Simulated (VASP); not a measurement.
# BaTiO3: the relaxed cell at several levels

Which functional gives the lattice of BaTiO3 as experiment finds it, and is a dearer one worth its cost? The levels: PBE, LDA, r2SCAN and PBE + D3(BJ). The start is a cell from a database of measured crystal structures.

Method: PBE; plane waves and PAW (Ba_sv, Ti_sv, O), in the first sound run; inputs show where later runs differ, in VASP 6.6.1.

### Step 1. The structure

Before any relaxation, the start is as follows. Symmetry: Pm-3m, No. 221, cubic system. Conventional cell: a = 4.035 Å, b = 4.035 Å, c = 4.035 Å, α = 90.00°, β = 90.00°, γ = 90.00°. Nearest to Ba lie 12 O at 2.85 Å. Nearest to Ti lie 6 O at 2.02 Å. Nearest to O lie 2 Ti at 2.02 Å and 4 Ba at 2.85 Å. Farther neighbours and most contacts between anions are not listed.

### Step 2. Relaxation with PBE

The start need not lie at this functional's minimum. ISIF = 3 frees volume, shape and positions, and EDIFFG sets the threshold on forces and stress at which the search stops. PBE, the usual starting point, adds the gradient of the density.

Input file INCAR:

```
SYSTEM = BaTiO3
PREC = Accurate
ENCUT = 560
EDIFF = 1E-06
NELM = 100
ISMEAR = -1
SIGMA = 0.05
LREAL = .FALSE.
ALGO = Normal
GGA = PE
NBANDS = 26
LASPH = .TRUE.
LORBIT = 11
LWAVE = .FALSE.
LCHARG = .FALSE.
KPAR = 2
IBRION = 2
NSW = 60
ISIF = 3
EDIFFG = -0.01
```

Input file POSCAR:

```
BaTiO3
1.0
    4.0354200000      0.0000000000      0.0000000000
    0.0000000000      4.0354200000      0.0000000000
    0.0000000000      0.0000000000      4.0354200000
Ba Ti O
1 1 3
Direct
    0.0000000000      0.0000000000      0.0000000000
    0.5000000000      0.5000000000      0.5000000000
    0.5000000000      0.5000000000      0.0000000000
    0.0000000000      0.5000000000      0.5000000000
    0.5000000000      0.0000000000      0.5000000000
```

Input file KPOINTS:

```
Automatic mesh
0
Gamma
7 7 7
0 0 0
```

The projector-augmented-wave data sets are Ba_sv, Ti_sv and O (PBE family, release 64).

Launch:

```console
$ mpirun -np 2 vasp_std
```

Log:

```text
[banner, memory and clock lines left out]
running    2 mpi-ranks, on    1 nodes
 distrk:  each k-point on    1 cores,    2 groups
 distr:  one band on    1 cores,    1 groups

 POSCAR found type information on POSCAR BaTiO
 POSCAR found :  3 types and       5 ions
 LDA part: xc-table for (Slater+PW92), standard interpolation
 POSCAR, INCAR and KPOINTS ok, starting setup
 FFT: planning ... GRIDC
 FFT: planning ... GRID_SOFT
 FFT: planning ... GRID
 WAVECAR not read
 entering main loop
       N       E                     dE             d eps       ncg     rms          rms(c)
DAV:   1     0.470292768461E+03    0.47029E+03   -0.22003E+04  1040   0.175E+03
DAV:   2     0.233710258281E+01   -0.46796E+03   -0.45376E+03  1224   0.474E+02
DAV:   3    -0.485568633613E+02   -0.50894E+02   -0.50584E+02  1432   0.149E+02
DAV:   4    -0.510229039604E+02   -0.24660E+01   -0.24623E+01  1560   0.292E+01
DAV:   5    -0.511056069447E+02   -0.82703E-01   -0.82690E-01  1426   0.389E+00    0.224E+01
DAV:   6    -0.402281652216E+02    0.10877E+02   -0.67653E+01  1558   0.700E+01    0.997E+00
DAV:   7    -0.401682511665E+02    0.59914E-01   -0.11678E+01  1342   0.243E+01    0.629E+00
DAV:   8    -0.399786413561E+02    0.18961E+00   -0.85297E-01  1326   0.802E+00    0.312E+00
DAV:   9    -0.400099658634E+02   -0.31325E-01   -0.34295E-01  1484   0.483E+00    0.146E+00
DAV:  10    -0.399901678445E+02    0.19798E-01   -0.10781E-01  1252   0.355E+00    0.466E-01
DAV:  11    -0.399881731009E+02    0.19947E-02   -0.12077E-02  1314   0.664E-01    0.129E-01
DAV:  12    -0.399885110382E+02   -0.33794E-03   -0.25769E-03  1452   0.466E-01    0.153E-01
DAV:  13    -0.399881150248E+02    0.39601E-03   -0.10866E-03  1330   0.355E-01    0.137E-02
DAV:  14    -0.399881182303E+02   -0.32055E-05   -0.39091E-05  1372   0.419E-02    0.503E-03
DAV:  15    -0.399881198921E+02   -0.16618E-05   -0.29333E-06  1140   0.166E-02    0.940E-03
DAV:  16    -0.399881186638E+02    0.12283E-05   -0.43232E-06  1060   0.230E-02    0.132E-03
DAV:  17    -0.399881186901E+02   -0.26308E-07   -0.19538E-07   628   0.331E-03
   1 F= -.39988119E+02 E0= -.39988119E+02  d E =-.399881E+02
 curvature:   0.00 expect dE= 0.000E+00 dE for cont linesearch  0.000E+00
 trial: gam= 0.00000 g(F)=  0.000E+00 g(S)=  0.527E-03 ort = 0.000E+00 (trialstep = 0.100E+01)
 search vector abs. value=  0.527E-03
 bond charge predicted
       N       E                     dE             d eps       ncg     rms          rms(c)
DAV:   1    -0.399922213062E+02   -0.41026E-02   -0.11709E-01  1192   0.320E+00    0.522E-01
DAV:   2    -0.399886051103E+02    0.36162E-02   -0.12614E-02  1220   0.997E-01    0.178E-01
DAV:   3    -0.399881236100E+02    0.48150E-03   -0.34025E-03  1092   0.333E-01    0.638E-02
DAV:   4    -0.399880886906E+02    0.34919E-04   -0.61799E-04  1626   0.166E-01    0.367E-02
DAV:   5    -0.399881123948E+02   -0.23704E-04   -0.80551E-05  1560   0.653E-02    0.230E-02
DAV:   6    -0.399881347896E+02   -0.22395E-04   -0.50202E-05  1366   0.354E-02    0.169E-02
DAV:   7    -0.399881461990E+02   -0.11409E-04   -0.21638E-05  1450   0.261E-02    0.232E-03
DAV:   8    -0.399881458695E+02    0.32950E-06   -0.13438E-06   926   0.683E-03
   2 F= -.39988146E+02 E0= -.39988146E+02  d E =-.271794E-04
 trial-energy change:   -0.000027  1 .order   -0.000030   -0.000527    0.000467
 step:   0.5300(harm=  0.5300)  dis= 0.00000  next Energy=   -39.988258 (dE=-0.140E-03)
 bond charge predicted
       N       E                     dE             d eps       ncg     rms          rms(c)
DAV:   1    -0.399891631033E+02   -0.10169E-02   -0.25840E-02  1192   0.151E+00    0.246E-01
DAV:   2    -0.399883693744E+02    0.79373E-03   -0.28203E-03  1226   0.472E-01    0.836E-02
DAV:   3    -0.399882634554E+02    0.10592E-03   -0.76149E-04  1092   0.157E-01    0.317E-02
DAV:   4    -0.399882526565E+02    0.10799E-04   -0.14277E-04  1596   0.821E-02    0.172E-02
DAV:   5    -0.399882556791E+02   -0.30226E-05   -0.18731E-05  1534   0.307E-02    0.109E-02
DAV:   6    -0.399882583054E+02   -0.26263E-05   -0.11478E-05  1376   0.168E-02    0.804E-03
DAV:   7    -0.399882582121E+02    0.93391E-07   -0.50372E-06  1260   0.126E-02
   3 F= -.39988258E+02 E0= -.39988258E+02  d E =-.139522E-03
 curvature:  -0.26 expect dE=-0.129E-06 dE for cont linesearch -0.129E-06
 trial: gam= 0.00000 g(F)=  0.861E-64 g(S)=  0.487E-06 ort =-0.160E-04 (trialstep = 0.906E+00)
 search vector abs. value=  0.487E-06
 reached required accuracy - stopping structural energy minimisation
```

The job ended after 16 s (2 MPI ranks of Intel Xeon 6975P-C (Granite Rapids), shared host; peak memory 0.4 GiB; 32 s of CPU time).

Lines that name or quote the potential files are left out of all logs, and their timing lines are given in words.

From OUTCAR (step 2):

```text
ion  position               nearest neighbor table
   1  0.000  0.000  0.000-   3 2.85   4 2.85   5 2.85   4 2.85   5 2.85   3 2.85   4 2.85   4 2.85
                             3 2.85   5 2.85   5 2.85   3 2.85   2 3.49   2 3.49   2 3.49   2 3.49
   2  0.500  0.500  0.500-   3 2.02   4 2.02   5 2.02   3 2.02   5 2.02   4 2.02   1 3.49   1 3.49
                             1 3.49   1 3.49   1 3.49   1 3.49   1 3.49   1 3.49
   3  0.500  0.500  0.000-   2 2.02   2 2.02   1 2.85   1 2.85   1 2.85   1 2.85
   4  0.000  0.500  0.500-   2 2.02   2 2.02   1 2.85   1 2.85   1 2.85   1 2.85
   5  0.500  0.000  0.500-   2 2.02   2 2.02   1 2.85   1 2.85   1 2.85   1 2.85

  LATTYP: Found a simple cubic cell.
 ALAT       =     4.0354200000

 Subroutine GETGRP returns: Found 48 space group operations
 (whereof 48 operations were pure point group operations)

The static configuration has the point symmetry O_h .

 Found     20 irreducible k-points:

   k-points           NKPTS =     20   k-points in BZ     NKDIM =     20   number of bands    NBANDS=     26

   dimension x,y,z NGX =    32 NGY =   32 NGZ =   32
   dimension x,y,z NGXF=    64 NGYF=   64 NGZF=   64

   ENCUT  =  560.0 eV  41.16 Ry    6.42 a.u.   7.79  7.79  7.79*2*pi/ulx,y,z

   NELECT =      40.0000    total number of electrons

 k-points in reciprocal lattice and weights: Automatic mesh
   0.00000000  0.00000000  0.00000000       0.003
   0.14285714  0.00000000  0.00000000       0.017
   0.28571429  0.00000000  0.00000000       0.017
   0.42857143  0.00000000  0.00000000       0.017
   0.14285714  0.14285714  0.00000000       0.035
   0.28571429  0.14285714  0.00000000       0.070
   0.42857143  0.14285714  0.00000000       0.070
   0.28571429  0.28571429  0.00000000       0.035
   0.42857143  0.28571429  0.00000000       0.070
[...]
0.42857143  0.42857143  0.28571429       0.070
   0.42857143  0.42857143  0.42857143       0.023

 average (electrostatic) potential at core
       1 -33.0960       2 -77.2603       3 -69.8331       4 -69.8331       5 -69.8331

 E-fermi :   4.5143

 k-point     1 :       0.0000    0.0000    0.0000
  band No.  band energies     occupation
    ...
     16       2.6056      2.00000
     17       2.6056      2.00000
     18       3.4952      2.00000
     19       3.4952      2.00000
     20       3.4952      2.00000
     21       5.3616      0.00000
     22       5.3616      0.00000
     23       5.3616      0.00000
     24       7.4121      0.00000
     25       7.4121      0.00000
    ...

 k-point     2 :       0.1429    0.0000    0.0000
  band No.  band energies     occupation
    ...
     16       2.3846      2.00000
     17       2.4308      2.00000
     18       3.0137      2.00000
     19       3.3562      2.00000
     20       3.3562      2.00000
     21       5.3887      0.00000
     22       5.7501      0.00000
     23       5.7501      0.00000
     24       7.4132      0.00000
     25       7.9373      0.00000
    ...

 k-point     3 :       0.2857    0.0000    0.0000
  band No.  band energies     occupation
    ...
     16       2.0425      2.00000
     17       2.0846      2.00000
     18       2.2520      2.00000
     19       3.1227      2.00000
     20       3.1227      2.00000
     21       5.4512      0.00000
     22       6.4632      0.00000
     23       6.4632      0.00000
     24       7.4157      0.00000
     25       8.7876      0.00000
    ...

  Total        0.0040998      0.0040998      0.0040998      0.0000000      0.0000000     -0.0000000
  in kB        0.1001625      0.1001625      0.1001625      0.0000000      0.0000000     -0.0000000
  external PRESSURE =       0.1001625 kB  Pullay stress =       0.0000000 kB

  energy-cutoff  :      560.00
  volume of cell :       65.58
      direct lattice vectors                 reciprocal lattice vectors
     4.032636504 -0.000000000 -0.000000000     0.247976727  0.000000000 -0.000000000
    -0.000000000  4.032636504 -0.000000000     0.000000000  0.247976727 -0.000000000
     0.000000000  0.000000000  4.032636504     0.000000000  0.000000000  0.247976727

 POSITION                                       TOTAL-FORCE (eV/Angst)
 -----------------------------------------------------------------------------------
      0.00000      0.00000      0.00000        -0.000000      0.000000      0.000000
      2.01632      2.01632      2.01632         0.000000      0.000000      0.000000
      2.01632      2.01632     -0.00000        -0.000000      0.000000      0.000000
     -0.00000      2.01632      2.01632         0.000000      0.000000      0.000000
      2.01632      0.00000      2.01632        -0.000000     -0.000000      0.000000
 -----------------------------------------------------------------------------------
    total drift:                                0.000000     -0.000000     -0.000000

  FREE ENERGIE OF THE ION-ELECTRON SYSTEM (eV)
  ---------------------------------------------------
  free  energy   TOTEN  =       -39.9882582121 eV

  energy  without entropy=      -39.9882582082  energy(sigma->0) =      -39.98825821

 reached required accuracy - stopping structural energy minimisation

 total charge
# of ion       s       p       d       tot
------------------------------------------
    1        2.006   5.649   0.315   7.971
    2        2.204   6.255   1.675  10.133
    3        1.561   3.457   0.000   5.018
    4        1.561   3.457   0.000   5.018
    5        1.561   3.457   0.000   5.018
--------------------------------------------------
tot          8.892  22.276   1.990  33.158

[... 3 further parts left out ...]
```

CONTCAR:

```
BaTiO3
   1.00000000000000
     4.0326365040954428   -0.0000000000000000   -0.0000000000000000
    -0.0000000000000000    4.0326365040954428   -0.0000000000000000
     0.0000000000000000    0.0000000000000000    4.0326365040954428
  Ba              Ti              O
     1     1     3
Direct
     0.0000000000000000    0.0000000000000000    0.0000000000000000
     0.5000000000000000    0.5000000000000000    0.5000000000000000
     0.5000000000000000    0.5000000000000000    0.0000000000000000
     0.0000000000000000    0.5000000000000000    0.5000000000000000
     0.5000000000000000    0.0000000000000000    0.5000000000000000
```

The gap is read on the k-mesh alone, so it is an upper bound where the band edges lie off the mesh. Harder data sets than Ba_sv exist (the GW ones), and pressures, volumes and forces can shift noticeably with them. The run keeps the 48 symmetry operations of its start, so it cannot find a distortion of lower symmetry.

Little changed from the start: no atom moved by 0.005 Å and no cell edge by 0.1 %.

This step gave:

* electrons: 40
* bands: 26
* irreducible k points: 20
* symmetry operations: 48
* free energy (TOTEN): -39.99 eV
* Fermi energy: 4.514 eV
* pressure: 0.01002 GPa
* metallic: no
* valence top at k: 0.4286, 0.4286, 0.4286
* conduction bottom at k: 0, 0, 0
* least direct gap at k: 0, 0, 0
* SCF cycles over all ionic steps: 32
* gap on the k-mesh: 1.759 eV
* least direct gap on the k-mesh: 1.866 eV

It ends with forces that vanish by symmetry and a pressure of 0.01 GPa. The volume lies -0.2 % from that of the database's start, which holds the thermal and zero-point expansion of its experiment. The conventional cell has a = 4.033 Å.

(Continued in part 2 of 3.)

[Lines on the potential files, build, host, timing and source positions are cut from VASP's logs without a mark.]

[Logs are printed without paths, hosts, clocks, repeated set-up lines and the standing remarks that a program may print on its own settings, such as how far it seeks lower states.]

[Hosts, paths, dates, database ids (printed as entryN), source tags and the programs' standing remarks are cut or masked in the printed files.]

[A measured line is paired with the nearest computed mode of its activity, which favours agreement.]

[In band tables of VASP the shares of atoms and orbitals are scaled to a sum of 1 inside the atoms' spheres.]
